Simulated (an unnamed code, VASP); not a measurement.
# Cross-check of MnPt3 between VASP and the unnamed code

Wanted: the spread between two codes on one cell, functional and k mesh.

Program: the unnamed code. Level of theory: plane waves, with VASP 6.6.1 beside it; relaxation of cell and atoms at r2SCAN. Results are calculated unless marked as measured.

## Step 1: Set-up

Symmetry: Pm-3m, No. 221, cubic system. Conventional cell: a = 3.900 Å, b = 3.900 Å, c = 3.900 Å, α = 90.00°, β = 90.00°, γ = 90.00°. Mn has 12 Pt at 2.76 Å nearest. Nearest to Pt lie 4 Mn at 2.76 Å and 8 Pt at 2.76 Å. Farther neighbours are not listed.

## Step 2: unnamed code: relaxation of cell and atoms, r2SCAN

The unnamed code runs on its default PAW (the set named soft_2) files.

The relaxed volume is the usual yardstick between codes: its relative difference is about their pressure difference at one cell divided by the bulk modulus.

File input.yaml:

```yaml
crystal:
  lattice:
    - [3.9, 0.0, 0.0]
    - [0.0, 3.9, 0.0]
    - [0.0, 0.0, 3.9]
  atoms:
    - { symbol: Mn, position: [0.0, 0.0, 0.0], spin: 4.0 }
    - { symbol: Pt, position: [0.0, 0.5, 0.5] }
    - { symbol: Pt, position: [0.5, 0.0, 0.5] }
    - { symbol: Pt, position: [0.5, 0.5, 0.0] }
hamiltonian:
  xc: r2scan
  pseudopotentials: { kind: paw }
magnetization:
  spin_polarized: true
kpoints:
  mp_grid: { grid: [5, 5, 5] }
scf:
  occupations: { method: fermi_dirac, width: 0.05 }
relax:
  f_tol: 0.01
  max_steps: 60
  cell: { stress_tol: 0.05 }
output:
  forces: true
  stress: true
  write_density: true
  write_potential: true
  elf: true
  volumetric_format: npy
```

Launch:

```bash
$ dft run input.yaml --threads 4 --pin off --max-ram 9216MiB --backend cpu --events-out ev --progress --plain --runs-dir out
```

Numbers of over 12 decimals in the logs are rounded to 6 here.

Log:

```text
Engine: dft, aarch64-unknown-linux-gnu
Pseudopotentials: kind: paw
Pseudopotential: Mn, paw, valence charge 15, recommended cutoff 500 eV (meta_gga), Mn.paw
Pseudopotential: Pt, paw, valence charge 18, recommended cutoff 500 eV (meta_gga), Pt.paw
Functional definition: r2SCAN
  parameter k0 = 0.174
  parameter k1 = 0.065
  parameter a1 = 4.9479
  exchange = r2scan_x(k0 = k0, k1 = k1, a1 = a1)
  correlation = r2scan_c
Crystal: 4 atoms, lattice volume = 59.319 Å³
Basis set: ecut = 500 eV, 1503 PW (Γ), exchange–correlation on 120×120×120 points (64 copies of the dense FFT grid, shifted against one another)
Bands: 44, of which v1, the nominal top of the filled ones, is band 35 counted from 1 (34 counted from 0)
Symmetry: 48 space group operations
Space group: Pm-3m (ITA 221), of the structure as read, at distance tolerance 3.9e-5 Å
Magnetic group: BNS 221.92 (UNI 1594), of the structure as read, at distance tolerance 3.9e-5 Å
k-points: 10 of 125
Non-local potential: Mn, projectors of the file, l = 0: 3, l = 1: 2, l = 2: 3, l = 3: 1
Non-local potential: Pt, projectors of the file, l = 0: 3, l = 1: 2, l = 2: 2, l = 3: 1
PAW form: soft (Blöchl's): semilocal exchange-correlation on the pseudo side does not see the compensation charge
PAW frozen core: Mn, regenerated for the run's functional (the file was generated under x = pbe(κ = 0.804, μ = 0.219515), c = pbe(β = 0.066725))
PAW frozen core: Pt, regenerated for the run's functional (the file was generated under x = pbe(κ = 0.804, μ = 0.219515), c = pbe(β = 0.066725))
PAW one-centre angular grid: Mn, 590 points (default); XC on 160 Gauss nodes
PAW one-centre angular grid: Pt, 590 points (default); XC on 160 Gauss nodes
Initial density: superposition of atomic densities (chi_scale 0.1, normalization cell, long waves kept (reshape's long-wave potential 0.00 eV rms))
Starting moments: Σ|m| = 4 μB on 1 of 4 sites
Initial wavefunctions: pseudopotential atomic-orbital guess
Functional: x = r2scan, c = r2scan; τ floored in thin density (d = 2e-4 eV/Å³)
SCF iter   1: F=—  HF=-41518.206061 eV  |F-HF|=—  |Δ(HF+E_count)|=         —  Δρ=8.58e-2 (↑8.58e-2 ↓7.77e-2)  dr2=2.07e1  dr2_τ=1.61e-1  dr2_m=2.58e-1  M=4.322 μB ∫|m|=4.441 μB  β_m=1.00  ethr=3.10e-3  ⟨swp⟩=6.2  Hψ=2915  notcnv=0  defer=1
Mixer restart at iter 1: flushing history
preconditioner: auto → Resta (q_TF=auto, 2.798 Å⁻¹)  ε∞=12.2  [insulator: Δε(μ)=0.310 eV  Ē_g=8.777 eV  σ=0.050 eV  W_gap=0.56  n_scr=26 (ndim 8)  ℏωp=29.3 eV  f_vac=0.000  D(μ)=2.68/eV (n_scr^D=26)  ε∞_Penn≈12.2]
spin=Collinear: Resta preconditioning applied to the charge; magnetization (m = ρ↑ − ρ↓) channel mixes plain (no charge-response kernel on spin).
SCF iter   2: F=—  HF=-41516.703193 eV  |F-HF|=—  |Δ(HF+E_count)|=    1.50e0  Δρ=4.03e-2 (↑3.78e-2 ↓4.03e-2)  dr2=5.46e0  dr2_τ=4.83e-2  dr2_m=3.78e-3  M=4.328 μB ∫|m|=4.603 μB  β_m=1.00  ethr=3.10e-3  ⟨swp⟩=3.1  Hψ=1743  notcnv=0  defer=45  κ⁻¹=1.0e0(r=1)
preconditioner: auto → Kerker (q_TF=auto, 2.798 Å⁻¹)  [metal: Δε(μ)=0.006 eV  Ē_g=8.918 eV  σ=0.050 eV  W_gap=0.03  n_scr=26 (ndim 8)  ℏωp=29.3 eV  f_vac=0.000  D(μ)=3.12/eV (n_scr^D=26)]
spin=Collinear: Kerker preconditioning applied to the charge; magnetization (m = ρ↑ − ρ↓) channel mixes plain (no charge-response kernel on spin).
SCF iter   3: F=—  HF=-41516.299908 eV  |F-HF|=—  |Δ(HF+E_count)|=   4.03e-1  Δρ=1.28e-2 (↑1.28e-2 ↓1.20e-2)  dr2=2.91e-1  dr2_τ=5.28e-3  dr2_m=3.74e-3  M=4.473 μB ∫|m|=4.801 μB  β_m=1.00  ethr=3.10e-3  ⟨swp⟩=2.5  Hψ=1524  notcnv=0  defer=49  κ⁻¹=3.7e-2(r=2)
SCF iter   4: F=—  HF=-41516.311960 eV  |F-HF|=—  |Δ(HF+E_count)|=         —  Δρ=1.12e-2 (↑7.03e-3 ↓1.12e-2)  dr2=7.54e-2  dr2_τ=3.40e-3  dr2_m=1.63e-2  M=4.689 μB ∫|m|=4.971 μB  β_m=1.00  ethr=4.22e-4  ⟨swp⟩=2.1  Hψ=1363  notcnv=0  defer=53
Mixer restart at iter 4: flushing history
SCF iter   5: F=—  HF=-41516.331154 eV  |F-HF|=—  |Δ(HF+E_count)|=   1.92e-2  Δρ=6.22e-3 (↑5.10e-3 ↓6.22e-3)  dr2=4.51e-2  dr2_τ=1.16e-3  dr2_m=1.07e-3  M=4.749 μB ∫|m|=5.022 μB  β_m=1.00  ethr=1.09e-4  ⟨swp⟩=2.0  Hψ=1104  notcnv=0  defer=53  κ⁻¹=1.0e0(r=1)
SCF iter   6: F=—  HF=-41516.362905 eV  |F-HF|=—  |Δ(HF+E_count)|=   3.18e-2  Δρ=2.82e-3 (↑2.65e-3 ↓2.82e-3)  dr2=1.32e-2  dr2_τ=2.36e-4  dr2_m=8.18e-5  M=4.821 μB ∫|m|=5.094 μB  β_m=1.00  ethr=6.53e-5  ⟨swp⟩=2.0  Hψ=1547  notcnv=0  defer=53  κ⁻¹=1.6e-1(r=2)
SCF iter   7: F=—  HF=-41516.379985 eV  |F-HF|=—  |Δ(HF+E_count)|=   1.71e-2  Δρ=1.09e-3 (↑1.09e-3 ↓8.49e-4)  dr2=2.00e-3  dr2_τ=2.17e-5  dr2_m=9.58e-5  M=4.874 μB ∫|m|=5.157 μB  β_m=1.00  ethr=1.92e-5  ⟨swp⟩=2.0  Hψ=1571  notcnv=0  defer=53  κ⁻¹=8.0e-3(r=3)
SCF iter   8: F=—  HF=-41516.380092 eV  |F-HF|=—  |Δ(HF+E_count)|=   1.07e-4  Δρ=9.89e-4 (↑9.89e-4 ↓8.04e-4)  dr2=1.81e-3  dr2_τ=1.74e-5  dr2_m=5.81e-5  M=4.872 μB ∫|m|=5.156 μB  β_m=1.00  ethr=2.90e-6  ⟨swp⟩=1.0  Hψ=888  notcnv=0  defer=53  κ⁻¹=2.3e-4(r=4)
SCF iter   9: F=—  HF=-41516.380739 eV  |F-HF|=—  |Δ(HF+E_count)|=         —  Δρ=4.21e-4 (↑4.06e-4 ↓4.21e-4)  dr2=4.27e-4  dr2_τ=1.60e-5  dr2_m=1.76e-5  M=4.851 μB ∫|m|=5.138 μB  β_m=1.00  ethr=2.62e-6  ⟨swp⟩=2.0  Hψ=1522  notcnv=0  defer=55
Mixer restart at iter 9: flushing history
[...]
SCF iter  18: F=—  HF=-41516.380815 eV  |F-HF|=—  |Δ(HF+E_count)|=   4.80e-6  Δρ=1.95e-5 (↑1.95e-5 ↓1.19e-5)  dr2=7.33e-8  dr2_τ=1.64e-8  dr2_m=1.24e-7  M=4.856 μB ∫|m|=5.141 μB  β_m=1.00  ethr=1.38e-10  ⟨swp⟩=3.0  Hψ=1908  notcnv=0  defer=55  κ⁻¹=6.3e-5(r=8)
SCF iter  19: F=—  HF=-41516.380816 eV  |F-HF|=—  |Δ(HF+E_count)|=   1.27e-6  Δρ=6.88e-6 (↑5.62e-6 ↓6.88e-6)  dr2=3.57e-8  dr2_τ=1.94e-9  dr2_m=1.27e-8  M=4.861 μB ∫|m|=5.146 μB  β_m=1.00  ethr=1.06e-10  ⟨swp⟩=3.3  Hψ=1936  notcnv=0  defer=55  κ⁻¹=1.1e-4(r=8)
SCF iter  20: F=-41516.380816 eV  HF=-41516.380816 eV  |F-HF|=1.52e-7  |Δ(HF+E_count)|=   1.59e-7  Δρ=1.03e-5 (↑9.57e-6 ↓1.03e-5)  dr2=3.58e-9  dr2_τ=7.14e-9  dr2_m=5.30e-8  M=4.861 μB ∫|m|=5.146 μB  ethr=5.17e-11  ⟨swp⟩=5.0  Hψ=5117  notcnv=0
SCF 1 converged in 20 iterations: F = -41516.380816 eV  dr2 = 3.58e-9
  greatest PAW one-centre occupation: 1.004 electrons in one spin orbital (limit 2), on the Mn atom at site 0 (counted from 0), in its partial waves of l = 1
relax step   1: F+E_penalty+E_count = -41516.38081596 eV  Δ(F+E_penalty+E_count) = +0.000e0 eV  max|allowed force component| = 2.745e-28 eV/Å  Δτ_max = 0.0000 Å  P = +2.812 GPa  Ω = 59.319 Å³  (20 SCF iters, dr2 threshold 1.00e-7 eV, accepted)
[...]
relax step   2: F+E_penalty+E_count = -41516.37623862 eV  Δ(F+E_penalty+E_count) = +4.577e-3 eV  max|allowed force component| = 1.488e-28 eV/Å  Δτ_max = 0.0000 Å  P = -3.318 GPa  Ω = 60.977 Å³  energy of the carried Pulay correction = -9.702e-4 eV  (13 SCF iters, dr2 threshold 4.00e-7 eV, rejected (line search))
[...]
relax step   3: F+E_penalty+E_count = -41516.38661882 eV  Δ(F+E_penalty+E_count) = -5.803e-3 eV  max|allowed force component| = 1.939e-29 eV/Å  Δτ_max = 0.0000 Å  P = -0.100 GPa  Ω = 60.068 Å³  energy of the carried Pulay correction = -4.417e-4 eV  (19 SCF iters, accepted)
[...]
relax step   4: F+E_penalty+E_count = -41516.38664273 eV  Δ(F+E_penalty+E_count) = -2.390e-5 eV  max|allowed force component| = 1.177e-29 eV/Å  Δτ_max = 0.0000 Å  P = -0.000 GPa  Ω = 60.041 Å³  energy of the carried Pulay correction = -4.261e-4 eV  (8 SCF iters, dr2 threshold 2.48e-8 eV, accepted)
[...]
relax step   5: F+E_penalty+E_count = -41516.38715391 eV  Δ(F+E_penalty+E_count) = -5.112e-4 eV  max|allowed force component| = 1.834e-29 eV/Å  Δτ_max = 0.0000 Å  P = +0.007 GPa  Ω = 60.041 Å³  stress off target by 6.57e-3 GPa  SCF on the basis re-selected at this cell (its energy is not comparable with the rows above)  (15 SCF iters)
basis re-selected at this cell: Δ(F+E_penalty+E_count) = -5.112e-4 eV, ΔP = +0.007 GPa vs the last step (what re-selecting the basis moved, of the pressure what is left beyond the Pulay correction that the steps carried, after the strain that the cell walked since its last selection, with what the two solves' SCF thresholds leave and, on support functions, any second-order correction that the steps lacked; it is no m [...]
SCF converged after 15 iterations
Stability not checked: this state was not tested for a lower state beside it, because the mixer in use, unlike msr1, does not test its closes by its own steps (another_mixer; see scf.mixing.algorithm and scf.lower_state_search)
Magnetization: 4.8915 μB (36.9458 up, 32.0542 down)
Absolute magnetization: 5.1801 μB (∫|ρ↑−ρ↓|, with the PAW one-centre terms)
Spin contamination: 0.2288 ħ² per cell (⟨S²⟩ above its minimum at these occupations)
Per-site moments (μB) at R_I (Å): [(4.122728, 1.142157), (0.263860, 1.142157), (0.263860, 1.142157), (0.263860, 1.142157)]
Free energy (F): -41516.387154 eV
Harris-Foulkes:  -41516.387154 eV  (|F-HF|=1.46e-11)
Internal energy: -41516.355249 eV  (E = F + TS)
E sigma→0 (E₀):  -41516.371201 eV
Entropy (-TS):   -0.031905 eV (-7.976 meV/atom)
Fermi energy:    20.867898 eV
--- Per-component energies (eV) ---
  E_band       = -721.689901
  E_kinetic    = 2215.495872
  E_local      = -6340.538537  (includes V_loc(G=0)·N_el)
  E_nonlocal   = 855.952664
  E_hartree    = 2431.114686
  E_xc         = -860.131539
  E_vxc        = -1174.681159  (∫ρ·V_xc dr)
  E_paw        = -29755.398611  (= ΣΔE_a)
  E_vpaw       = -1216.330470  (= ΣTr[D̂ρ^β])
  E_aug_tail   = 0.000450  (compensation charges beyond the density's cutoff)
  E_vtau       = 76.182039  (kinetic-family band-sum trace: ∫τ·v_τ [+ j·A + Jᵃ·Aᵃ] dr)
  E_ewald      = -10061.872708
  E_core_change = -0.977526  (= ΣΔE_core)
  E_smearing   = -0.031905  (= −TS)
  E_closure    = 0.000000  (closes the sum)
  Σ components = -41516.387154   (vs F -41516.387154, Δ=0.00e0)
--- Forces (eV/Å), atoms counted from 1 ---
  atom   1  Mn     0.00000000     0.00000000     0.00000000
  atom   2  Pt     0.00000000    -0.00000000    -0.00000000
  atom   3  Pt     0.00000000     0.00000000     0.00000000
  atom   4  Pt     0.00000000     0.00000000     0.00000000
  max |Σ_I F_I| component: 2.76e-29 eV/Å
--- Stress (GPa, compression-positive) ---
        0.006572      -0.000000       0.000000
       -0.000000       0.006572      -0.000000
        0.000000      -0.000000       0.006572
  P = ⅓ Tr σ = 0.0066 GPa (0.066 kbar)
--- Band table (eV; the first three rows and the last of 20) ---
  k-point 0 ↑: bands = [... 31 lower, 20.3154, 20.3154, 20.9435, 21.4138, 21.4138, 21.4138, 22.8483, 22.8483, ... 5 higher]
  k-point 1 ↑: bands = [... 31 lower, 20.0872, 20.3026, 20.3672, 20.3672, 20.5317, 20.8235, 21.4150, 24.8425, ... 5 higher]
  k-point 2 ↑: bands = [... 31 lower, 19.0847, 19.2223, 19.2223, 19.3431, 20.1001, 20.2851, 21.4169, 27.6121, ... 5 higher]
  k-point 9 ↓: bands = [... 31 lower, 20.7523, 21.3854, 22.3431, 22.3431, 23.5195, 23.5195, 24.3327, 24.3716, ... 5 higher]
--- Relaxed structure (4 steps of the walk, 3 accepted, 1 SCFs on fresh bases) ---
  F+E_penalty+E_count = -41516.38715391 eV   max|allowed force component| = 1.834e-29 eV/Å   (the final SCF, on the basis selected at the relaxed cell)
  cell:  # Å, volume = 60.0414 Å³
    - [3.915768, 0, 0]
    - [0, 3.915768, 0.0]
    - [0, 0.0, 3.915768]
  atoms:
    - { symbol: Mn, position: [0, 0, 0] }
    - { symbol: Pt, position: [0, 0.5, 0.5] }
    - { symbol: Pt, position: [0.5, 0, 0.5] }
    - { symbol: Pt, position: [0.5, 0.5, 0] }
```

The job ended after 18 s (4 threads of Arm Neoverse V1, shared host; peak memory 0.43 GiB).

[end of part 1 of 2]

[Lines on the potential files, build, host, timing and source positions are cut from VASP's logs without a mark.]

[Logs are printed without paths, hosts, clocks, repeated set-up lines and the standing remarks that a program may print on its own settings, such as how far it seeks lower states.]

[Hosts, paths, dates, database ids (printed as entryN), source tags and the programs' standing remarks are cut or masked in the printed files.]
